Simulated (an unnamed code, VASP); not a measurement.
# MoP: VASP beside the unnamed code

Wanted: the spread between two codes on one cell, functional and k mesh. The structure shown comes from an earlier run, which isn't shown and may have moved the atoms alone.

Method: plane waves, with VASP 6.6.1 beside it; PBEsol, in the unnamed code.

## (1) Starting point

The structure is hexagonal, space group P-6m2 (No. 187). The conventional cell has a = 3.205 Å, b = 3.205 Å, c = 3.166 Å, α = 90.00°, β = 90.00°, γ = 120.00°. Nearest to Mo lie 6 P at 2.44 Å. Nearest to P lie 6 Mo at 2.44 Å. Farther neighbours are not listed.

## (2) the unnamed code: elastic constants, PBEsol

The unnamed code runs on its default PAW (the set named soft_2) files.

Elastic constants are differences of stresses under small strains, so they test the stress and the mesh.

Contents of input.yaml:

```yaml
crystal:
  lattice:
    - [3.2048290491, 0.0, 0.0]
    - [-1.6024145245, 2.7754633713, 0.0]
    - [0.0, 0.0, 3.1658158013]
  atoms:
    - { symbol: Mo, position: [0.0, 0.0, 0.0] }
    - { symbol: P, position: [0.3333333333, 0.6666666667, 0.5] }
kpoints:
  mp_grid: { grid: [18, 18, 16] }
hamiltonian:
  xc: pbesol
scf:
  occupations: { method: methfessel_paxton, width: 0.25 }
output:
  forces: true
  stress: true
  eigenvalues: true
basis:
  ecutwfc: 190.0
elastic:
  mode: relaxed_ion
  stencil: two_point
  amplitude: 0.01
```

Launch:

```console
> dft run input.yaml --threads 4 --pin off --max-ram 16384MiB --backend cpu --events-out ev --progress --plain --runs-dir out
```

Numbers of over 12 decimals in the logs are rounded to 6 here.

The log of the run:

```text
Warning: basis.ecutwfc = 190 eV is below the records' recommended 420 eV, and the density's cutoff is lower with it unless basis.ecutrho_ratio is high enough to keep the records' density cutoff: compare with a run at a higher cutoff
Engine: dft, aarch64-unknown-linux-gnu
Pseudopotentials: kind: paw
Pseudopotential: Mo, paw, valence charge 14, recommended cutoff 420 eV (normal), Mo.paw
Pseudopotential: P, paw, valence charge 5, recommended cutoff 420 eV (normal), P.paw
Functional definition: PBEsol
  exchange = pbesol_x
  correlation = pbesol_c
Crystal: 2 atoms, lattice volume = 28.160 Å³
Basis set: ecut = 190 eV, 151 PW (Γ), exchange–correlation on 30×30×30 points (8 copies of the dense FFT grid, shifted against one another)
Bands: 14, of which v1, the nominal top of the filled ones, is band 10 counted from 1 (9 counted from 0)
Symmetry: 12 space group operations
Space group: P-6m2 (ITA 187), of the structure as read, at distance tolerance 3.0e-5 Å
k-points: 333 of 5184 (time reversal used)
Non-local potential: Mo, projectors of the file, l = 0: 3, l = 1: 2, l = 2: 2, l = 3: 1
Non-local potential: P, projectors of the file, l = 0: 2, l = 1: 2, l = 2: 2
PAW form: soft (Blöchl's): semilocal exchange-correlation on the pseudo side does not see the compensation charge
PAW frozen core: Mo, regenerated for the run's functional, and the local potential with it (the file was generated under x = pbe(κ = 0.804, μ = 0.219515), c = pbe(β = 0.066725))
PAW frozen core: P, regenerated for the run's functional, and the local potential with it (the file was generated under x = pbe(κ = 0.804, μ = 0.219515), c = pbe(β = 0.066725))
PAW one-centre angular grid: Mo, 590 points (default); XC on 64 Gauss nodes
PAW one-centre angular grid: P, 110 points (default); XC on 64 Gauss nodes
Initial density: superposition of atomic densities (neutral atoms: chi_scale 0, normalization atom), corrected by the library's trained network
Initial wavefunctions: pseudopotential atomic-orbital guess
Functional: x = pbesol(κ = 0.804, μ = 0.123457), c = pbesol(β = 0.046)
SCF iter   1: F=—  HF=-5633.812100 eV  |F-HF|=—  |Δ(HF+E_count)|=         —  Δρ=6.99e-2  dr2=8.71e-1  ethr=1.77e-3  ⟨swp⟩=5.0  Hψ=24414  notcnv=0
preconditioner: auto → none  [metal: Δε(μ)=0.038 eV  Ē_g=9.242 eV  σ=0.250 eV  W_gap=0.13  n_scr=8 (ndim 8)  ℏωp=23.2 eV  f_vac=0.000  D(μ)=0.75/eV (n_scr^D=2)  sad-step TF]
SCF iter   2: F=—  HF=-5633.570108 eV  |F-HF|=—  |Δ(HF+E_count)|=   2.42e-1  S|Δr|=    0.00e0  Δρ=3.81e-2  dr2=2.87e-1  ethr=1.77e-3  ⟨swp⟩=2.9  Hψ=11213  notcnv=0  defer=25
SCF iter   3: F=—  HF=-5633.466229 eV  |F-HF|=—  |Δ(HF+E_count)|=   1.04e-1  S|Δr|=    0.00e0  Δρ=1.41e-3  dr2=4.04e-4  ethr=1.51e-3  ⟨swp⟩=2.0  Hψ=8987  notcnv=0  defer=25
SCF iter   4: F=—  HF=-5633.466379 eV  |F-HF|=—  |Δ(HF+E_count)|=   1.49e-4  S|Δr|=    0.00e0  Δρ=3.00e-4  dr2=3.03e-5  ethr=2.13e-6  ⟨swp⟩=2.2  Hψ=8322  notcnv=0  defer=25
SCF iter   5: F=—  HF=-5633.466279 eV  |F-HF|=—  |Δ(HF+E_count)|=   1.00e-4  S|Δr|=    0.00e0  Δρ=7.19e-5  dr2=1.08e-6  ethr=1.59e-7  ⟨swp⟩=2.2  Hψ=6793  notcnv=0  defer=25
SCF iter   6: F=—  HF=-5633.466279 eV  |F-HF|=—  |Δ(HF+E_count)|=   1.04e-7  S|Δr|=    0.00e0  Δρ=1.09e-5  dr2=1.52e-8  ethr=5.69e-9  ⟨swp⟩=2.3  Hψ=6863  notcnv=0  defer=63
SCF iter   7: F=—  HF=-5633.466279 eV  |F-HF|=—  |Δ(HF+E_count)|=   3.38e-9  S|Δr|=    0.00e0  Δρ=1.43e-6  dr2=3.92e-10  ethr=7.99e-11  ⟨swp⟩=2.2  Hψ=6338  notcnv=0  defer=63
SCF iter   8: F=—  HF=-5633.466279 eV  |F-HF|=—  |Δ(HF+E_count)|=  3.64e-11  S|Δr|=    0.00e0  Δρ=1.53e-7  dr2=2.03e-12  ethr=2.06e-12  ⟨swp⟩=2.1  Hψ=6479  notcnv=0  defer=63
SCF iter   9: F=-5633.466279 eV  HF=-5633.466279 eV  |F-HF|=0.00e0  |Δ(HF+E_count)|=    0.00e0  S|Δr|=    0.00e0  Δρ=1.26e-8  dr2=2.70e-14  ethr=1.00e-12  ⟨swp⟩=4.9  Hψ=15353  notcnv=0
SCF 1 converged in 9 iterations: F = -5633.466279 eV  dr2 = 2.70e-14
  greatest PAW one-centre occupation: 1.045 electrons in one spin orbital (limit 2), on the Mo atom at site 0 (counted from 0), in its partial waves of l = 1
Crystal: 2 atoms, lattice volume = 27.878 Å³
Symmetry: 4 space group operations
k-points: 819 of 5184 (time reversal used)
Initial density: handed on by an earlier stage of this run
Initial wavefunctions: pseudopotential atomic-orbital guess (no wavefunctions were taken with the density)
iter 1 solved again at ethr=4.14e-4 eV; its pass at ethr=3.10e-3 eV (dr2=7.86e-2 eV) is discarded
[...]
preconditioner: auto → none  [metal: Δε(μ)=0.002 eV  Ē_g=9.188 eV  σ=0.250 eV  W_gap=0.01  n_scr=8 (ndim 8)  ℏωp=23.3 eV  f_vac=0.000  D(μ)=0.75/eV (n_scr^D=2)]
[...]
SCF 18 converged in 7 iterations: F = -5633.467272 eV  dr2 = 1.27e-14
relax step   3: F+E_penalty+E_count = -5633.46727205 eV  Δ(F+E_penalty+E_count) = -1.078e-8 eV  max|allowed force component| = 5.891e-5 eV/Å  Δτ_max = 0.0000 Å  (7 SCF iters, accepted)
[...]
SCF 19 converged in 8 iterations: F = -5633.467272 eV  dr2 = 3.12e-15
relax step   4: F+E_penalty+E_count = -5633.46727205 eV  Δ(F+E_penalty+E_count) = -1.146e-10 eV  max|allowed force component| = 5.471e-8 eV/Å  Δτ_max = 0.0000 Å  (8 SCF iters, accepted)
iter 1 solved again at ethr=2.21e-11 eV; its pass at ethr=3.10e-3 eV (dr2=4.19e-9 eV) is discarded
SCF iter   1: F=—  HF=-5633.467362 eV  |F-HF|=—  |Δ(HF+E_count)|=         —  Δρ=5.00e-6  dr2=4.49e-9  ethr=2.21e-11  ⟨swp⟩=2.1  Hψ=104761  notcnv=0
SCF iter   2: F=—  HF=-5633.467272 eV  |F-HF|=—  |Δ(HF+E_count)|=   9.02e-5  S|Δr|=    0.00e0  Δρ=2.63e-6  dr2=1.30e-9  ethr=2.21e-11  ⟨swp⟩=3.1  Hψ=36581  notcnv=0
SCF iter   3: F=—  HF=-5633.467272 eV  |F-HF|=—  |Δ(HF+E_count)|=  1.26e-10  S|Δr|=    0.00e0  Δρ=1.71e-6  dr2=5.33e-10  ethr=6.84e-12  ⟨swp⟩=1.0  Hψ=19306  notcnv=0
SCF iter   4: F=—  HF=-5633.467272 eV  |F-HF|=—  |Δ(HF+E_count)|=  4.46e-11  S|Δr|=    0.00e0  Δρ=1.08e-6  dr2=2.12e-10  ethr=2.80e-12  ⟨swp⟩=1.0  Hψ=19306  notcnv=0
SCF iter   5: F=—  HF=-5633.467272 eV  |F-HF|=—  |Δ(HF+E_count)|=  7.28e-12  S|Δr|=    0.00e0  Δρ=8.62e-7  dr2=1.34e-10  ethr=1.12e-12  ⟨swp⟩=1.0  Hψ=19306  notcnv=0
SCF iter   6: F=—  HF=-5633.467272 eV  |F-HF|=—  |Δ(HF+E_count)|=  9.09e-12  S|Δr|=    0.00e0  Δρ=6.14e-7  dr2=6.77e-11  ethr=7.05e-13 (applied; sched 1.00e-12)  ⟨swp⟩=1.0  Hψ=19306  notcnv=0
SCF iter   7: F=—  HF=-5633.467272 eV  |F-HF|=—  |Δ(HF+E_count)|=  5.46e-12  S|Δr|=    0.00e0  Δρ=1.86e-7  dr2=6.14e-12  ethr=3.56e-13 (applied; sched 1.00e-12)  ⟨swp⟩=1.0  Hψ=19378  notcnv=0
SCF iter   8: F=—  HF=-5633.467272 eV  |F-HF|=—  |Δ(HF+E_count)|=  1.82e-12  S|Δr|=    0.00e0  Δρ=4.82e-8  dr2=4.20e-13  ethr=3.23e-14 (applied; sched 1.00e-12)  ⟨swp⟩=1.2  Hψ=20839  notcnv=0
SCF iter   9: F=-5633.467272 eV  HF=-5633.467272 eV  |F-HF|=3.64e-12  |Δ(HF+E_count)|=  1.82e-12  S|Δr|=    0.00e0  Δρ=1.88e-8  dr2=6.44e-14  ethr=1.00e-12  ⟨swp⟩=2.9  Hψ=58892  notcnv=0
SCF 20 converged in 9 iterations: F = -5633.467272 eV  dr2 = 6.44e-14
SCF converged after 9 iterations
Stability not checked: this state was not tested for a lower state beside it, because cold or Methfessel-Paxton smearing, or corrected tetrahedra, fill the levels in a way that the test cannot read (fill_not_monotonic; see scf.lower_state_search)
Free energy (F): -5633.466279 eV
Harris-Foulkes:  -5633.466279 eV  (|F-HF|=0.00e0)
Internal energy: -5633.466179 eV  (E = F + TS)
E sigma→0 (E₀):  -5633.466254 eV
Entropy (-TS):   -0.000100 eV (-0.050 meV/atom)
Fermi energy:    17.695674 eV
--- Per-component energies (eV) ---
  E_band       = -62.822097
  E_kinetic    = 519.079049
  E_local      = -992.714840  (includes V_loc(G=0)·N_el)
  E_nonlocal   = 170.103131
  E_hartree    = 341.540648
  E_xc         = -246.768715
  E_vxc        = -293.728570  (∫ρ·V_xc dr)
  E_paw        = -3693.985243  (= ΣΔE_a)
  E_vpaw       = -148.642397  (= ΣTr[D̂ρ^β])
  E_aug_tail   = 0.000231  (compensation charges beyond the density's cutoff)
  E_ewald      = -1730.975835
  E_core_change = 0.255395  (= ΣΔE_core)
  E_smearing   = -0.000100  (= −TS)
  E_closure    = 0.000000  (closes the sum)
  Σ components = -5633.466279   (vs F -5633.466279, Δ=0.00e0)
--- Forces (eV/Å), atoms counted from 1 ---
  atom   1  Mo     0.00000000     0.00000000     0.00000000
  atom   2  P     -0.00000000    -0.00000000     0.00000000
  max |Σ_I F_I| component: 3.70e-17 eV/Å
--- Stress (GPa, compression-positive) ---
       -0.015890       0.000000       0.000000
        0.000000      -0.015890       0.000000
        0.000000       0.000000       0.005586
  P = ⅓ Tr σ = -0.0087 GPa (-0.087 kbar)
--- Band table (eV; the first three rows and the last of 333) ---
  k-point 0: bands = [... 6 lower, 14.3387, 14.3387, 17.0540, 18.3403, 18.3403, 22.0761, 22.0761, 23.4496]
  k-point 1: bands = [... 6 lower, 14.2830, 14.2830, 16.9617, 17.9918, 17.9918, 22.1310, 22.1310, 23.4540]
  k-point 2: bands = [... 6 lower, 14.2855, 14.2855, 16.8723, 17.3192, 17.3192, 22.2813, 22.2813, 23.5780]
  k-point 332: bands = [... 6 lower, 11.8229, 14.4919, 16.2690, 19.6392, 21.4469, 21.9559, 22.1871, 22.9602]
--- Elastic constants: 3 strain directions × 2 members + reference (group order 12) ---
  dense FFT box of the reference and of every strained cell: 15×15×15
  strains applied: 11, 33, 23; error gains: componentwise 1.00 (the most a stress slope's error grows in a printed constant), spectral 1.41 (1 for all six strains in a standard setting)
  C = ∂σ_k/∂η_j (tension-positive GPa; Voigt order 11 22 33 23 13 12):
       537.596    190.923    204.946      0.000      0.000      0.000
       190.923    537.596    204.946      0.000      0.000      0.000
       206.980    206.980    687.095      0.000      0.000     -0.000
         0.000      0.000      0.000    216.213     -0.000      0.000
         0.000      0.000      0.000     -0.000    216.213      0.000
         0.000      0.000     -0.000      0.000      0.000    173.337
  reference stress σ⁰ (GPa):      0.016      0.016     -0.006     -0.000     -0.000     -0.000
  C* (energy form; C + prestress term) asymmetry max|C*_kj − C*_jk| = 2.013e0 GPa — a small one proves nothing (zero by symmetry where the batch's group is 432, −43m or m−3m); a large one is finite-difference/SCF noise where every solve meets its electron count
  moduli (Voigt/Reuss/Hill, GPa): K = 329.78/325.07/327.42   G = 198.45/195.71/197.08   E = 492.44   ν = 0.249
  mechanically stable: yes (min eigenvalue of sym C = 173.34 GPa)
  strain η (Voigt 11):  stress-route row diagonal C_11 = 537.60 GPa, energy-path curvature d²(F+E_count+ΔE)/dδ²/Ω₀ = 535.52 GPa
         δ    σ_11 (GPa)             F (eV)   n_scf  n_hpsi   n_pw
    -1.000e-2      -5.3488       -5633.4626617       9  194808    181   relax 3 steps, max|allowed force component| 2.99e-5 eV/Å
     1.000e-2       5.4031       -5633.4594538       9  192859    181   relax 3 steps, max|allowed force component| 1.66e-5 eV/Å
  strain η (Voigt 33):  stress-route row diagonal C_33 = 687.10 GPa, energy-path curvature d²(F+E_count+ΔE)/dδ²/Ω₀ = 691.42 GPa
         δ    σ_33 (GPa)             F (eV)   n_scf  n_hpsi   n_pw
    -1.000e-2      -6.9800       -5633.4652649       7   78132    181   relax 0 steps, max|allowed force component| 4.63e-17 eV/Å
     1.000e-2       6.7619       -5633.4582087       6   71351    181   relax 0 steps, max|allowed force component| 2.78e-17 eV/Å
  strain η (Voigt 23):  stress-route row diagonal C_44 = 216.21 GPa, energy-path curvature d²(F+E_count+ΔE)/dδ²/Ω₀ = 212.98 GPa
         δ    σ_23 (GPa)             F (eV)   n_scf  n_hpsi   n_pw
    -1.000e-2      -2.1621       -5633.4672720       9  325330    181   relax 3 steps, max|allowed force component| 4.60e-5 eV/Å
     1.000e-2       2.1621       -5633.4672720       9  325986    181   relax 4 steps, max|allowed force component| 5.47e-8 eV/Å
```

Wall time 61 s (4 threads of Arm Neoverse V2, shared host); peak memory 0.56 GiB.

(Part 1 of 2 ends here.)

[Lines on the potential files, build, host, timing and source positions are cut from VASP's logs without a mark.]

[Logs are printed without paths, hosts, clocks, repeated set-up lines and the standing remarks that a program may print on its own settings, such as how far it seeks lower states.]

[Hosts, paths, dates, database ids (printed as entryN), source tags and the programs' standing remarks are cut or masked in the printed files.]

[VASP runs that did not converge can be left out without a line of their own.]
